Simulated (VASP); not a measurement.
A run of VASP 6.6.1:

File INCAR:

```
SYSTEM = ScF3
  ALGO = Normal
  EDIFF = 1E-6
  ENCUT = 520
  GGA = PE
  ISIF = 2
  ISMEAR = -1
  LASPH = .TRUE.
  LCHARG = .TRUE.
  LELF = .TRUE.
  LREAL = .FALSE.
  LVHAR = .TRUE.
  LWAVE = .FALSE.
  NBANDS = 24
  NELM = 100
  PREC = Accurate
  SIGMA = 0.03
```

Contents of KPOINTS:

```
k-points
0
G
  3 3 3
  0 0 0
```

POSCAR

```
ScF3
1.0
    4.0124500000      0.0000000000      0.0000000000
    0.0000000000      4.0124500000      0.0000000000
    0.0000000000      0.0000000000      4.0124500000
Sc F
1 3
Direct
    0.0000000000      0.0000000000      0.0000000000
    0.0000000000      0.0000000000      0.5000000000
    0.0000000000      0.5000000000      0.0000000000
    0.5000000000      0.0000000000      0.0000000000
```

Potentials or basis: VASP PAW PBE potentials, release 64 (Sc_sv, F).

The run is started by

```sh
$ cat potpaw_PBE.64/Sc_sv/POTCAR potpaw_PBE.64/F/POTCAR > POTCAR
$ mpirun -np 1 vasp_std > vasp.out
```

Hardware: 1 thread of Intel(R) Xeon(R) Platinum 8375C CPU @ 2.90GHz (Ice Lake) (shared host).

**Question.** Estimate the wall time of this run.

**Answer.** It took 14 s on 1 thread of Intel(R) Xeon(R) Platinum 8375C CPU @ 2.90GHz (Ice Lake), with other jobs on the host, peak memory 0.16 GiB. Counts: scf iterations 14, k points 4.
